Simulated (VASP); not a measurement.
# Zr3Cu (Pm-3m) in VASP: single point with r2SCAN

Aim: the single point of Zr3Cu with r2SCAN.

Program: VASP 6.6.1. These are calculated values, not measurements. Logs are shortened: lines on timing, memory, paths and dates and some standing lists are left out, and cuts for length are marked.

**1. Starting point**

It takes space group Pm-3m (No. 221, cubic). Conventional cell: a = 4.312 Å, b = 4.312 Å, c = 4.312 Å, α = 90.00°, β = 90.00°, γ = 90.00°. Around Zr (site symmetry 4/mmm) lie 8 Zr at 3.05 Å and 4 Cu at 3.05 Å. Cu (site symmetry m-3m) is surrounded by 12 Zr at 3.05 Å.

The cell comes from a database or a generator and needn't be the stable form of this composition.

**2. Single point, r2SCAN**

The input, POSCAR:

```
Zr3Cu
1.0
    4.3115200000      0.0000000000      0.0000000000
    0.0000000000      4.3115200000      0.0000000000
    0.0000000000      0.0000000000      4.3115200000
Zr Cu
3 1
Direct
    0.5000000000      0.5000000000      0.0000000000
    0.5000000000      0.0000000000      0.5000000000
    0.0000000000      0.5000000000      0.5000000000
    0.0000000000      0.0000000000      0.0000000000
```

The input, INCAR.step1:

```
SYSTEM = Zr3Cu
  PREC = Accurate
  ENCUT = 520
  ISMEAR = -1
  SIGMA = 0.1
  LREAL = .False.
  LASPH = .True.
  NELM = 100
  NBANDS = 32
  GGA = PE
  ALGO = Normal
  EDIFF = 1E-4
  LWAVE = .True.
  LCHARG = .False.
```

The input, INCAR.step2:

```
SYSTEM = Zr3Cu
  PREC = Accurate
  ENCUT = 520
  EDIFF = 1E-6
  ISMEAR = -1
  SIGMA = 0.1
  LREAL = .False.
  LASPH = .True.
  NELM = 100
  ALGO = Normal
  ISIF = 2
  LWAVE = .False.
  LCHARG = .False.
  METAGGA = R2SCAN
  LMIXTAU = .True.
  NBANDS = 32
  ISTART = 1
```

The input, KPOINTS:

```
regular mesh
0
Gamma
  6 6 6
  0 0 0
```

Potentials or basis: VASP PAW PBE potentials, release 64 (Zr_sv, Cu).

On the command line:

```bash
> cat potpaw_PBE.64/Zr_sv/POTCAR potpaw_PBE.64/Cu/POTCAR > POTCAR
> cp INCAR.step1 INCAR
> mpirun -np 1 vasp_std > vasp.out
> cp INCAR.step2 INCAR
> mpirun -np 1 vasp_std > vasp.out
```

OUTCAR:

```text
SYSTEM = Zr3Cu
   PREC = Accurate
   ENCUT = 520
   EDIFF = 1E-6
   ISMEAR = -1
   LREAL = .False.
   LASPH = .True.
   NELM = 100
   ISIF = 2
   METAGGA = R2SCAN
   ISTART = 1

 ion  position               nearest neighbor table
   1  0.500  0.500  0.000-   2 3.05   3 3.05   4 3.05   2 3.05   3 3.05   2 3.05   4 3.05   2 3.05
                             3 3.05   4 3.05   3 3.05   4 3.05
   2  0.500  0.000  0.500-   1 3.05   3 3.05   4 3.05   1 3.05   4 3.05   1 3.05   3 3.05   1 3.05
                             3 3.05   4 3.05   4 3.05   3 3.05
   3  0.000  0.500  0.500-   1 3.05   2 3.05   4 3.05   1 3.05   4 3.05   2 3.05   4 3.05   4 3.05
                             1 3.05   2 3.05   1 3.05   2 3.05
   4  0.000  0.000  0.000-   1 3.05   2 3.05   3 3.05   2 3.05   3 3.05   1 3.05   3 3.05   3 3.05
                             1 3.05   2 3.05   2 3.05   1 3.05

  LATTYP: Found a simple cubic cell.
 ALAT       =     4.3115200000

  Lattice vectors:

 A1 = (   4.3115200000,   0.0000000000,   0.0000000000)
 A2 = (   0.0000000000,   4.3115200000,   0.0000000000)
 A3 = (   0.0000000000,   0.0000000000,   4.3115200000)

Analysis of symmetry for initial positions (statically):
=====================================================================
 Subroutine PRICEL returns:
 Original cell was already a primitive cell.

 Routine SETGRP: Setting up the symmetry group for a
 simple cubic supercell.

 Subroutine GETGRP returns: Found 48 space group operations
 (whereof 48 operations were pure point group operations)
 out of a pool of 48 trial point group operations.

The static configuration has the point symmetry O_h .

Analysis of symmetry for dynamics (positions and initial velocities):
=====================================================================
 Subroutine PRICEL returns:
 Original cell was already a primitive cell.

 Routine SETGRP: Setting up the symmetry group for a
 simple cubic supercell.

 Subroutine GETGRP returns: Found 48 space group operations
 (whereof 48 operations were pure point group operations)
 out of a pool of 48 trial point group operations.

The dynamic configuration has the point symmetry O_h .

 Subroutine INISYM returns: Found 48 space group operations
 (whereof 48 operations are pure point group operations),
 and found     1 'primitive' translations

----------------------------------------------------------------------------------------

                                     Primitive cell

  volume of cell :      80.1477

  direct lattice vectors                    reciprocal lattice vectors
     4.311520000  0.000000000  0.000000000     0.231936765  0.000000000  0.000000000
     0.000000000  4.311520000  0.000000000     0.000000000  0.231936765  0.000000000
     0.000000000  0.000000000  4.311520000     0.000000000  0.000000000  0.231936765

  length of vectors
     4.311520000  4.311520000  4.311520000     0.231936765  0.231936765  0.231936765

  position of ions in fractional coordinates (direct lattice)
     0.500000000  0.500000000  0.000000000
     0.500000000  0.000000000  0.500000000
     0.000000000  0.500000000  0.500000000
     0.000000000  0.000000000  0.000000000

  ion indices of the primitive-cell ions
   primitive index   ion index
                 1           1
                 2           2
                 3           3
                 4           4

----------------------------------------------------------------------------------------

 KPOINTS: regular mesh

Automatic generation of k-mesh.
 Grid dimensions read from file:
 generate k-points for:    6    6    6

 Generating k-lattice:

  Cartesian coordinates                     Fractional coordinates (reciprocal lattice)
     0.038656127  0.000000000  0.000000000     0.166666667  0.000000000  0.000000000
     0.000000000  0.038656127  0.000000000     0.000000000  0.166666667  0.000000000
     0.000000000  0.000000000  0.038656127     0.000000000  0.000000000  0.166666667

  Length of vectors
     0.038656127  0.038656127  0.038656127

  Shift w.r.t. Gamma in fractional coordinates (k-lattice)
     0.000000000  0.000000000  0.000000000

 Subroutine IBZKPT returns following result:
 ===========================================

 Found     20 irreducible k-points:

 Following reciprocal coordinates:
            Coordinates               Weight
  0.000000  0.000000  0.000000      1.000000
  0.166667  0.000000  0.000000      6.000000
  0.333333  0.000000  0.000000      6.000000
  0.500000  0.000000  0.000000      3.000000
  0.166667  0.166667  0.000000     12.000000
  0.333333  0.166667  0.000000     24.000000
[... 12 lines left out ...]
  0.500000  0.500000  0.333333      6.000000
  0.500000  0.500000  0.500000      1.000000
   k-points           NKPTS =     20   k-points in BZ     NKDIM =     20   number of bands    NBANDS=     32
   number of dos      NEDOS =    301   number of ions     NIONS =      4
   total plane-waves  NPLWV =  32768
   dimension x,y,z NGX =    32 NGY =   32 NGZ =   32
   dimension x,y,z NGXF=    64 NGYF=   64 NGZF=   64
   ions per type =               3   1
   NGX,Y,Z   is equivalent  to a cutoff of  12.34, 12.34, 12.34 a.u.
   NGXF,Y,Z  is equivalent  to a cutoff of  24.68, 24.68, 24.68 a.u.
 SYSTEM =  Zr3Cu
   PREC   = accura    normal or accurate (medium, high low for compatibility)
   ISTART =      1    job   : 0-new  1-cont  2-samecut
   ICHARG =      0    charge: 1-file 2-atom 10-const
   ISPIN  =      1    spin polarized calculation?
   LNONCOLLINEAR =      F non collinear calculations
   LSORBIT =      F    spin-orbit coupling
   LASPH  =      T    aspherical Exc in radial PAW
   ENCUT  =  520.0 eV  38.22 Ry    6.18 a.u.   8.02  8.02  8.02*2*pi/ulx,y,z
   NELM   =    100;   NELMIN=  2; NELMDL=  0     # of ELM steps
   EDIFF  = 0.1E-05   stopping-criterion for ELM
   LREAL  =      F    real-space projection
   EDIFFG = 0.1E-04   stopping-criterion for IOM
   NSW    =      0    number of steps for IOM
   IBRION =     -1    ionic relax: 0-MD 1-quasi-New 2-CG
   NFREE  =      0    steps in history (QN), initial steepest desc. (CG)
   ISIF   =      2    stress and relaxation
   ISYM   =      2    0-nonsym 1-usesym 2-fastsym
   POTIM  = 0.5000    time-step for ionic-motion
   TEBEG  =    0.0;   TEEND  =   0.0 temperature during run
   PSTRESS=    0.0 pullay stress
   NELECT =      47.0000    total number of electrons
   NUPDOWN=      -1.0000    fix difference up-down
   EMIN   =  10.00;   EMAX   =-10.00  energy-range for DOS
   EFERMI =   0.00;   METHOD = LEGACY
   ISMEAR =    -1;   SIGMA  =   0.10  broadening in eV -4-tet -1-fermi 0-gaus
   EFERMI_NEDOS =   21; number of points for ismear=-14 and -15
   IALGO  =     38    algorithm
   IMIX   =      4    mixing-type and parameters
     AMIX     =   0.40;   BMIX     =  1.00
     AMIX_MAG =   1.60;   BMIX_MAG =  1.00
  volume/ion in A,a.u.               =      20.04       135.22
  Fermi-wavevector in a.u.,A,eV,Ry     =   1.370283  2.589460 25.547339  1.877676
  Thomas-Fermi vector in A             =   2.496083
   LORBIT       =      0    0 simple, 1 ext, 2 COOP (PROOUT), +10 PAW based schemes
   METAGGA = R2SCAN    functional components
   LHFCALC =     F    Hartree Fock is set to
   AEXX    =    0.0000 exact exchange contribution
   IVDW    =     0    specifies the selected vdW correction
   LEPSILON=     F    determine dielectric tensor
   LRPA    =     F    only Hartree local field effects (RPA)
 non-spin polarized calculation
  energy-cutoff  :      520.00
  volume of cell :       80.15
 maximum number of plane-waves:      2178
   NGX = 17   NGY = 17   NGZ = 17

 number of electron      46.9999997 magnetization

 Free energy of the ion-electron system (eV)
  ---------------------------------------------------
  ext. energy  EPLUGINS =         0.00000000
  ---------------------------------------------------
  free energy    TOTEN  =       -78.88763319 eV

  energy without entropy =      -78.72849010  energy(sigma->0) =      -78.80806165

 E-fermi :   8.6947     XC(G=0): -12.3342

 val. band max:        8.6782901318   @ k =   0.3333   0.1667   0.0000
 cond. band min:       8.7037169784   @ k =   0.3333   0.3333   0.3333
 fundamental gap:      0.0254268466
 Fermi energy:         8.6946725298

 k-point     1 :       0.0000    0.0000    0.0000
  band No.  band energies     occupation
      1     -41.5600      2.00000
      2     -41.2891      2.00000
      3     -41.2891      2.00000
      4     -19.3366      2.00000
      5     -19.3366      2.00000
      6     -19.3366      2.00000
[... 24 lines left out ...]
     31      13.8767      0.00000
     32      13.8767      0.00000

 k-point     2 :       0.1667    0.0000    0.0000
  band No.  band energies     occupation
      1     -41.5441      2.00000
      2     -41.3053      2.00000
      3     -41.2889      2.00000
      4     -19.2984      2.00000
      5     -19.2984      2.00000
      6     -19.2784      2.00000
[... 24 lines left out ...]
     31      13.2099      0.00000
     32      13.8611      0.00000

 k-point     3 :       0.3333    0.0000    0.0000
  band No.  band energies     occupation
      1     -41.5031      2.00000
      2     -41.3467      2.00000
      3     -41.2884      2.00000
      4     -19.2053      2.00000
      5     -19.2053      2.00000
      6     -19.1131      2.00000
[... 24 lines left out ...]
     31      12.3342      0.00000
     32      13.0719      0.00000

 k-point     4 :       0.5000    0.0000    0.0000
  band No.  band energies     occupation
      1     -41.4702      2.00000
      2     -41.3799      2.00000
      3     -41.2882      2.00000
      4     -19.1432      2.00000
      5     -19.1432      2.00000
      6     -18.9071      2.00000
[... 514 lines left out ...]
     31      12.5349      0.00000
     32      12.8511      0.00000

 k-point    19 :       0.5000    0.5000    0.3333
  band No.  band energies     occupation
      1     -41.3777      2.00000
      2     -41.3776      2.00000
      3     -41.3776      2.00000
      4     -19.6453      2.00000
      5     -19.2436      2.00000
      6     -19.1810      2.00000
[... 24 lines left out ...]
     31      12.2124      0.00000
     32      12.8883      0.00000

 k-point    20 :       0.5000    0.5000    0.5000
  band No.  band energies     occupation
      1     -41.3773      2.00000
      2     -41.3773      2.00000
      3     -41.3773      2.00000
      4     -19.7231      2.00000
      5     -19.2418      2.00000
      6     -19.2418      2.00000
[... 24 lines left out ...]
     31      11.8177      0.00000
     32      12.9279      0.00000

------------------------ aborting loop because EDIFF is reached ----------------------------------------

  FORCE on cell =-STRESS in cart. coord.  units (eV):
  Direction    XX          YY          ZZ          XY          YZ          ZX
  --------------------------------------------------------------------------------------
  -------------------------------------------------------------------------------------
  Total       -0.2593424     -0.2593424     -0.2593424      0.0000000     -0.0000000      0.0000000
  in kB       -5.1843333     -5.1843333     -5.1843333      0.0000000     -0.0000000      0.0000000
  external PRESSURE =      -5.1843333 kB  Pullay stress =       0.0000000 kB

 VOLUME and BASIS-vectors are now :
 -----------------------------------------------------------------------------
  energy-cutoff  :      520.00
  volume of cell :       80.15
      direct lattice vectors                 reciprocal lattice vectors
     4.311520000  0.000000000  0.000000000     0.231936765  0.000000000  0.000000000
     0.000000000  4.311520000  0.000000000     0.000000000  0.231936765  0.000000000
     0.000000000  0.000000000  4.311520000     0.000000000  0.000000000  0.231936765

 POSITION                                       TOTAL-FORCE (eV/Angst)
 -----------------------------------------------------------------------------------
      2.15576      2.15576      0.00000         0.000000      0.000000      0.000000
      2.15576      0.00000      2.15576         0.000000      0.000000      0.000000
      0.00000      2.15576      2.15576         0.000000      0.000000      0.000000
      0.00000      0.00000      0.00000         0.000000      0.000000      0.000000
 -----------------------------------------------------------------------------------
    total drift:                                0.000000     -0.000000     -0.000000

  FREE ENERGIE OF THE ION-ELECTRON SYSTEM (eV)
  ---------------------------------------------------
  free  energy   TOTEN  =       -78.8876331948 eV

  energy  without entropy=      -78.7284901041  energy(sigma->0) =      -78.80806165
```

Wall time 2.5 min (1 thread of Intel Xeon Platinum 8488C (Sapphire Rapids), shared host); peak memory 0.21 GiB.

What came out:

| Quantity | Value |
| --- | --- |
| Free energy | -78.8876 eV |
| Pressure | -0.5 GPa |
| Band gap on the k mesh | none (metal or under the smearing width) |

Caveat: the PAW data sets were made with another functional, which shifts forces and pressure a little.
